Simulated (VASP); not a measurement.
# PIr2 (Fm-3m) in VASP: single point with r2SCAN

Aim: the single point of PIr2 with r2SCAN.

Everything below comes from runs of VASP 6.6.1. Logs are shortened: lines on timing, memory, paths and dates and some standing lists are left out, and cuts for length are marked.

**1. The cell of the first run**

It takes space group Fm-3m (No. 225, cubic). Conventional cell: a = 5.492 Å, b = 5.492 Å, c = 5.492 Å, α = 90.00°, β = 90.00°, γ = 90.00°. Within 3.1 Å of P (site symmetry m-3m) lie 8 Ir at 2.38 Å. Within 3.1 Å of Ir (site symmetry -43m) lie 4 P at 2.38 Å and 6 Ir at 2.75 Å.

**2. Single point, r2SCAN (13.80 Å³/atom)**

POSCAR reads:

```
PIr2
1.0
    0.0000000000      2.7458261938      2.7458261938
    2.7458261938      0.0000000000      2.7458261938
    2.7458261938      2.7458261938      0.0000000000
P Ir
1 2
Direct
    0.0000000000      0.0000000000      0.0000000000
    0.2500000000      0.2500000000      0.2500000000
    0.7500000000      0.7500000000      0.7500000000
```

INCAR.step1 reads:

```
SYSTEM = PIr2
  PREC = Accurate
  ENCUT = 550
  ISMEAR = 0
  SIGMA = 0.1
  LREAL = .False.
  LASPH = .True.
  NELM = 120
  NBANDS = 26
  GGA = PE
  ALGO = Normal
  EDIFF = 1E-5
  LWAVE = .True.
  LCHARG = .False.
  GGA_COMPAT = .False.
```

INCAR.step2 reads:

```
SYSTEM = PIr2
  PREC = Accurate
  ENCUT = 550
  EDIFF = 1E-6
  ISMEAR = 0
  SIGMA = 0.1
  LREAL = .False.
  LASPH = .True.
  NELM = 120
  ALGO = Normal
  ISIF = 2
  LWAVE = .False.
  LCHARG = .False.
  METAGGA = R2SCAN
  LMIXTAU = .True.
  NBANDS = 26
  ISTART = 1
  GGA_COMPAT = .False.
```

KPOINTS reads:

```
Automatic mesh
0
Gamma
  14 14 14
  0 0 0
```

Potentials or basis: VASP PAW PBE potentials, release 64 (P, Ir_sv_GW).

The run is started by

```bash
$ cat potpaw_PBE.64/P/POTCAR potpaw_PBE.64/Ir_sv_GW/POTCAR > POTCAR
$ cp INCAR.step1 INCAR
$ mpirun -np 1 vasp_std > vasp.out
$ cp INCAR.step2 INCAR
$ mpirun -np 1 vasp_std > vasp.out
```

OUTCAR:

```text
SYSTEM = PIr2
   PREC = Accurate
   ENCUT = 550
   EDIFF = 1E-6
   ISMEAR = 0
   LREAL = .False.
   LASPH = .True.
   NELM = 120
   ISIF = 2
   METAGGA = R2SCAN
   ISTART = 1

 ion  position               nearest neighbor table
   1  0.000  0.000  0.000-   3 2.38   3 2.38   3 2.38   2 2.38   3 2.38   2 2.38   2 2.38   2 2.38

   2  0.250  0.250  0.250-   1 2.38   1 2.38   1 2.38   1 2.38   3 2.75   3 2.75   3 2.75   3 2.75
                             3 2.75   3 2.75
   3  0.750  0.750  0.750-   1 2.38   1 2.38   1 2.38   1 2.38   2 2.75   2 2.75   2 2.75   2 2.75
                             2 2.75   2 2.75

  LATTYP: Found a face centered cubic cell.
 ALAT       =     5.4916523876

  Lattice vectors:

 A1 = (   0.0000000000,   2.7458261938,   2.7458261938)
 A2 = (   2.7458261938,   0.0000000000,   2.7458261938)
 A3 = (   2.7458261938,   2.7458261938,   0.0000000000)

Analysis of symmetry for initial positions (statically):
=====================================================================
 Subroutine PRICEL returns:
 Original cell was already a primitive cell.

 Routine SETGRP: Setting up the symmetry group for a
 face centered cubic supercell.

 Subroutine GETGRP returns: Found 48 space group operations
 (whereof 48 operations were pure point group operations)
 out of a pool of 48 trial point group operations.

The static configuration has the point symmetry O_h .

Analysis of symmetry for dynamics (positions and initial velocities):
=====================================================================
 Subroutine PRICEL returns:
 Original cell was already a primitive cell.

 Routine SETGRP: Setting up the symmetry group for a
 face centered cubic supercell.

 Subroutine GETGRP returns: Found 48 space group operations
 (whereof 48 operations were pure point group operations)
 out of a pool of 48 trial point group operations.

The dynamic configuration has the point symmetry O_h .

 Subroutine INISYM returns: Found 48 space group operations
 (whereof 48 operations are pure point group operations),
 and found     1 'primitive' translations

----------------------------------------------------------------------------------------

                                     Primitive cell

  volume of cell :      41.4047

  direct lattice vectors                    reciprocal lattice vectors
     0.000000000  2.745826194  2.745826194    -0.182094555  0.182094555  0.182094555
     2.745826194  0.000000000  2.745826194     0.182094555 -0.182094555  0.182094555
     2.745826194  2.745826194  0.000000000     0.182094555  0.182094555 -0.182094555

  length of vectors
     3.883184643  3.883184643  3.883184643     0.315397022  0.315397022  0.315397022

  position of ions in fractional coordinates (direct lattice)
     0.000000000  0.000000000  0.000000000
     0.250000000  0.250000000  0.250000000
     0.750000000  0.750000000  0.750000000

  ion indices of the primitive-cell ions
   primitive index   ion index
                 1           1
                 2           2
                 3           3

----------------------------------------------------------------------------------------

 KPOINTS: Automatic mesh

Automatic generation of k-mesh.
 Grid dimensions read from file:
 generate k-points for:   14   14   14

 Generating k-lattice:

  Cartesian coordinates                     Fractional coordinates (reciprocal lattice)
    -0.013006754  0.013006754  0.013006754     0.071428571  0.000000000  0.000000000
     0.013006754 -0.013006754  0.013006754     0.000000000  0.071428571  0.000000000
     0.013006754  0.013006754 -0.013006754     0.000000000  0.000000000  0.071428571

  Length of vectors
     0.022528359  0.022528359  0.022528359

  Shift w.r.t. Gamma in fractional coordinates (k-lattice)
     0.000000000  0.000000000  0.000000000

 Subroutine IBZKPT returns following result:
 ===========================================

 Found    104 irreducible k-points:

 Following reciprocal coordinates:
            Coordinates               Weight
  0.000000  0.000000  0.000000      1.000000
  0.071429  0.000000  0.000000      8.000000
  0.142857  0.000000  0.000000      8.000000
  0.214286  0.000000  0.000000      8.000000
  0.285714  0.000000  0.000000      8.000000
  0.357143  0.000000  0.000000      8.000000
[... 16 lines left out ...]
  0.214286  0.142857  0.000000     24.000000
  0.285714  0.142857  0.000000     24.000000
 [... further k-points ...]
   k-points           NKPTS =    104   k-points in BZ     NKDIM =    104   number of bands    NBANDS=     26
   number of dos      NEDOS =    301   number of ions     NIONS =      3
   total plane-waves  NPLWV =  27000
   dimension x,y,z NGX =    30 NGY =   30 NGZ =   30
   dimension x,y,z NGXF=    60 NGYF=   60 NGZF=   60
   ions per type =               1   2
   NGX,Y,Z   is equivalent  to a cutoff of  12.84, 12.84, 12.84 a.u.
   NGXF,Y,Z  is equivalent  to a cutoff of  25.69, 25.69, 25.69 a.u.
 SYSTEM =  PIr2
   PREC   = accura    normal or accurate (medium, high low for compatibility)
   ISTART =      1    job   : 0-new  1-cont  2-samecut
   ICHARG =      0    charge: 1-file 2-atom 10-const
   ISPIN  =      1    spin polarized calculation?
   LNONCOLLINEAR =      F non collinear calculations
   LSORBIT =      F    spin-orbit coupling
   LASPH  =      T    aspherical Exc in radial PAW
   ENCUT  =  550.0 eV  40.42 Ry    6.36 a.u.   7.43  7.43  7.43*2*pi/ulx,y,z
   NELM   =    120;   NELMIN=  2; NELMDL=  0     # of ELM steps
   EDIFF  = 0.1E-05   stopping-criterion for ELM
   LREAL  =      F    real-space projection
   EDIFFG = 0.1E-04   stopping-criterion for IOM
   NSW    =      0    number of steps for IOM
   IBRION =     -1    ionic relax: 0-MD 1-quasi-New 2-CG
   NFREE  =      0    steps in history (QN), initial steepest desc. (CG)
   ISIF   =      2    stress and relaxation
   ISYM   =      2    0-nonsym 1-usesym 2-fastsym
   POTIM  = 0.5000    time-step for ionic-motion
   TEBEG  =    0.0;   TEEND  =   0.0 temperature during run
   PSTRESS=    0.0 pullay stress
   NELECT =      39.0000    total number of electrons
   NUPDOWN=      -1.0000    fix difference up-down
   EMIN   =  10.00;   EMAX   =-10.00  energy-range for DOS
   EFERMI =   0.00;   METHOD = LEGACY
   ISMEAR =     0;   SIGMA  =   0.10  broadening in eV -4-tet -1-fermi 0-gaus
   EFERMI_NEDOS =   21; number of points for ismear=-14 and -15
   IALGO  =     38    algorithm
   IMIX   =      4    mixing-type and parameters
     AMIX     =   0.40;   BMIX     =  1.00
     AMIX_MAG =   1.60;   BMIX_MAG =  1.00
  volume/ion in A,a.u.               =      13.80        93.14
  Fermi-wavevector in a.u.,A,eV,Ry     =   1.604772  3.032579 35.038989  2.575293
  Thomas-Fermi vector in A             =   2.701224
   LORBIT       =      0    0 simple, 1 ext, 2 COOP (PROOUT), +10 PAW based schemes
   METAGGA = R2SCAN    functional components
   LHFCALC =     F    Hartree Fock is set to
   AEXX    =    0.0000 exact exchange contribution
   IVDW    =     0    specifies the selected vdW correction
   LEPSILON=     F    determine dielectric tensor
   LRPA    =     F    only Hartree local field effects (RPA)
 non-spin polarized calculation
 Gauss-broadening in eV      SIGMA  =   0.10
  energy-cutoff  :      550.00
  volume of cell :       41.40
 maximum number of plane-waves:      1243
 NGX is ok and might be reduce to    30
   NGX = 15   NGY = 15   NGZ = 15

 number of electron      38.9999999 magnetization

 Free energy of the ion-electron system (eV)
  ---------------------------------------------------
  ext. energy  EPLUGINS =         0.00000000
  ---------------------------------------------------
  free energy    TOTEN  =      -116.15852289 eV

  energy without entropy =     -116.15564134  energy(sigma->0) =     -116.15708212

 E-fermi :  11.9044     XC(G=0): -14.5723

 val. band max:       11.8669841614   @ k =   0.3571   0.1429   0.0000
 cond. band min:      11.9069048406   @ k =   0.5000   0.3571   0.1429
 fundamental gap:      0.0399206792
 Fermi energy:        11.9043539094

 k-point     1 :       0.0000    0.0000    0.0000
  band No.  band energies     occupation
      1     -82.4966      2.00000
      2     -82.4309      2.00000
      3     -38.9578      2.00000
      4     -38.9578      2.00000
      5     -38.9578      2.00000
      6     -38.6286      2.00000
[... 18 lines left out ...]
     25      17.1694      0.00000
     26      17.1694      0.00000

 k-point     2 :       0.0714    0.0000    0.0000
  band No.  band energies     occupation
      1     -82.4957      2.00000
      2     -82.4317      2.00000
      3     -38.9544      2.00000
      4     -38.9539      2.00000
      5     -38.9539      2.00000
      6     -38.6336      2.00000
[... 18 lines left out ...]
     25      17.6080      0.00000
     26      17.6080      0.00000

 k-point     3 :       0.1429    0.0000    0.0000
  band No.  band energies     occupation
      1     -82.4930      2.00000
      2     -82.4338      2.00000
      3     -38.9440      2.00000
      4     -38.9422      2.00000
      5     -38.9422      2.00000
      6     -38.6481      2.00000
[... 18 lines left out ...]
     25      18.4301      0.00000
     26      18.4301      0.00000

 k-point     4 :       0.2143    0.0000    0.0000
  band No.  band energies     occupation
      1     -82.4890      2.00000
      2     -82.4376      2.00000
      3     -38.9277      2.00000
      4     -38.9234      2.00000
      5     -38.9234      2.00000
      6     -38.6718      2.00000
[... 18 lines left out ...]
     25      19.2766      0.00000
     26      19.2766      0.00000
[... 496 lines left out ...]
      1     -82.4921      2.00000
      2     -82.4347      2.00000
      3     -38.9670      2.00000
      4     -38.9670      2.00000
      5     -38.8826      2.00000
      6     -38.7114      2.00000
[... 18 lines left out ...]
     25      18.5818      0.00000
     26      18.5818      0.00000

 k-point    23 :       0.2143    0.1429    0.0000
  band No.  band energies     occupation
      1     -82.4894      2.00000
      2     -82.4372      2.00000
      3     -38.9675      2.00000
      4     -38.9671      2.00000
      5     -38.8458      2.00000
      6     -38.7519      2.00000
[... 18 lines left out ...]
     25      19.1819      0.00000
     26      19.2096      0.00000

 k-point    24 :       0.2857    0.1429    0.0000
  band No.  band energies     occupation
      1     -82.4856      2.00000
      2     -82.4411      2.00000
      3     -38.9603      2.00000
      4     -38.9590      2.00000
      5     -38.8068      2.00000
      6     -38.7951      2.00000
[... 18 lines left out ...]
     25      19.8148      0.00000
     26      19.8432      0.00000

 [... further k-points ...]

------------------------ aborting loop because EDIFF is reached ----------------------------------------

  FORCE on cell =-STRESS in cart. coord.  units (eV):
  Direction    XX          YY          ZZ          XY          YZ          ZX
  --------------------------------------------------------------------------------------
  -------------------------------------------------------------------------------------
  Total        2.0584102      2.0584102      2.0584102     -0.0000000      0.0000000     -0.0000000
  in kB       79.6513938     79.6513938     79.6513938     -0.0000000      0.0000000     -0.0000000
  external PRESSURE =      79.6513938 kB  Pullay stress =       0.0000000 kB

 VOLUME and BASIS-vectors are now :
 -----------------------------------------------------------------------------
  energy-cutoff  :      550.00
  volume of cell :       41.40
      direct lattice vectors                 reciprocal lattice vectors
     0.000000000  2.745826194  2.745826194    -0.182094555  0.182094555  0.182094555
     2.745826194  0.000000000  2.745826194     0.182094555 -0.182094555  0.182094555
     2.745826194  2.745826194  0.000000000     0.182094555  0.182094555 -0.182094555

 POSITION                                       TOTAL-FORCE (eV/Angst)
 -----------------------------------------------------------------------------------
      0.00000      0.00000      0.00000        -0.000000      0.000000      0.000000
      1.37291      1.37291      1.37291         0.000000     -0.000000      0.000000
      4.11874      4.11874      4.11874        -0.000000      0.000000     -0.000000
 -----------------------------------------------------------------------------------
    total drift:                               -0.000000      0.000000      0.000000

  FREE ENERGIE OF THE ION-ELECTRON SYSTEM (eV)
  ---------------------------------------------------
  free  energy   TOTEN  =      -116.1585228944 eV

  energy  without entropy=     -116.1556413417  energy(sigma->0) =     -116.15708212
```

It took 3.9 min on 1 thread of Intel Xeon 6975P-C (Granite Rapids), shared host; peak memory 0.25 GiB.

Results:

| Item | Value |
| --- | --- |
| Free energy | -116.1585 eV |
| Pressure | 8.0 GPa |
| Band gap on the k mesh | zero (an odd number of electrons rules out a gap without spin polarisation) |

Caveat: the cell stands under pressure; the PAW data sets were made with another functional, which shifts forces and pressure a little; spin-orbit coupling is left out, which moves the levels of the heavy elements.

The gap in the log of VASP goes by the Fermi energy; the results here count the filled bands.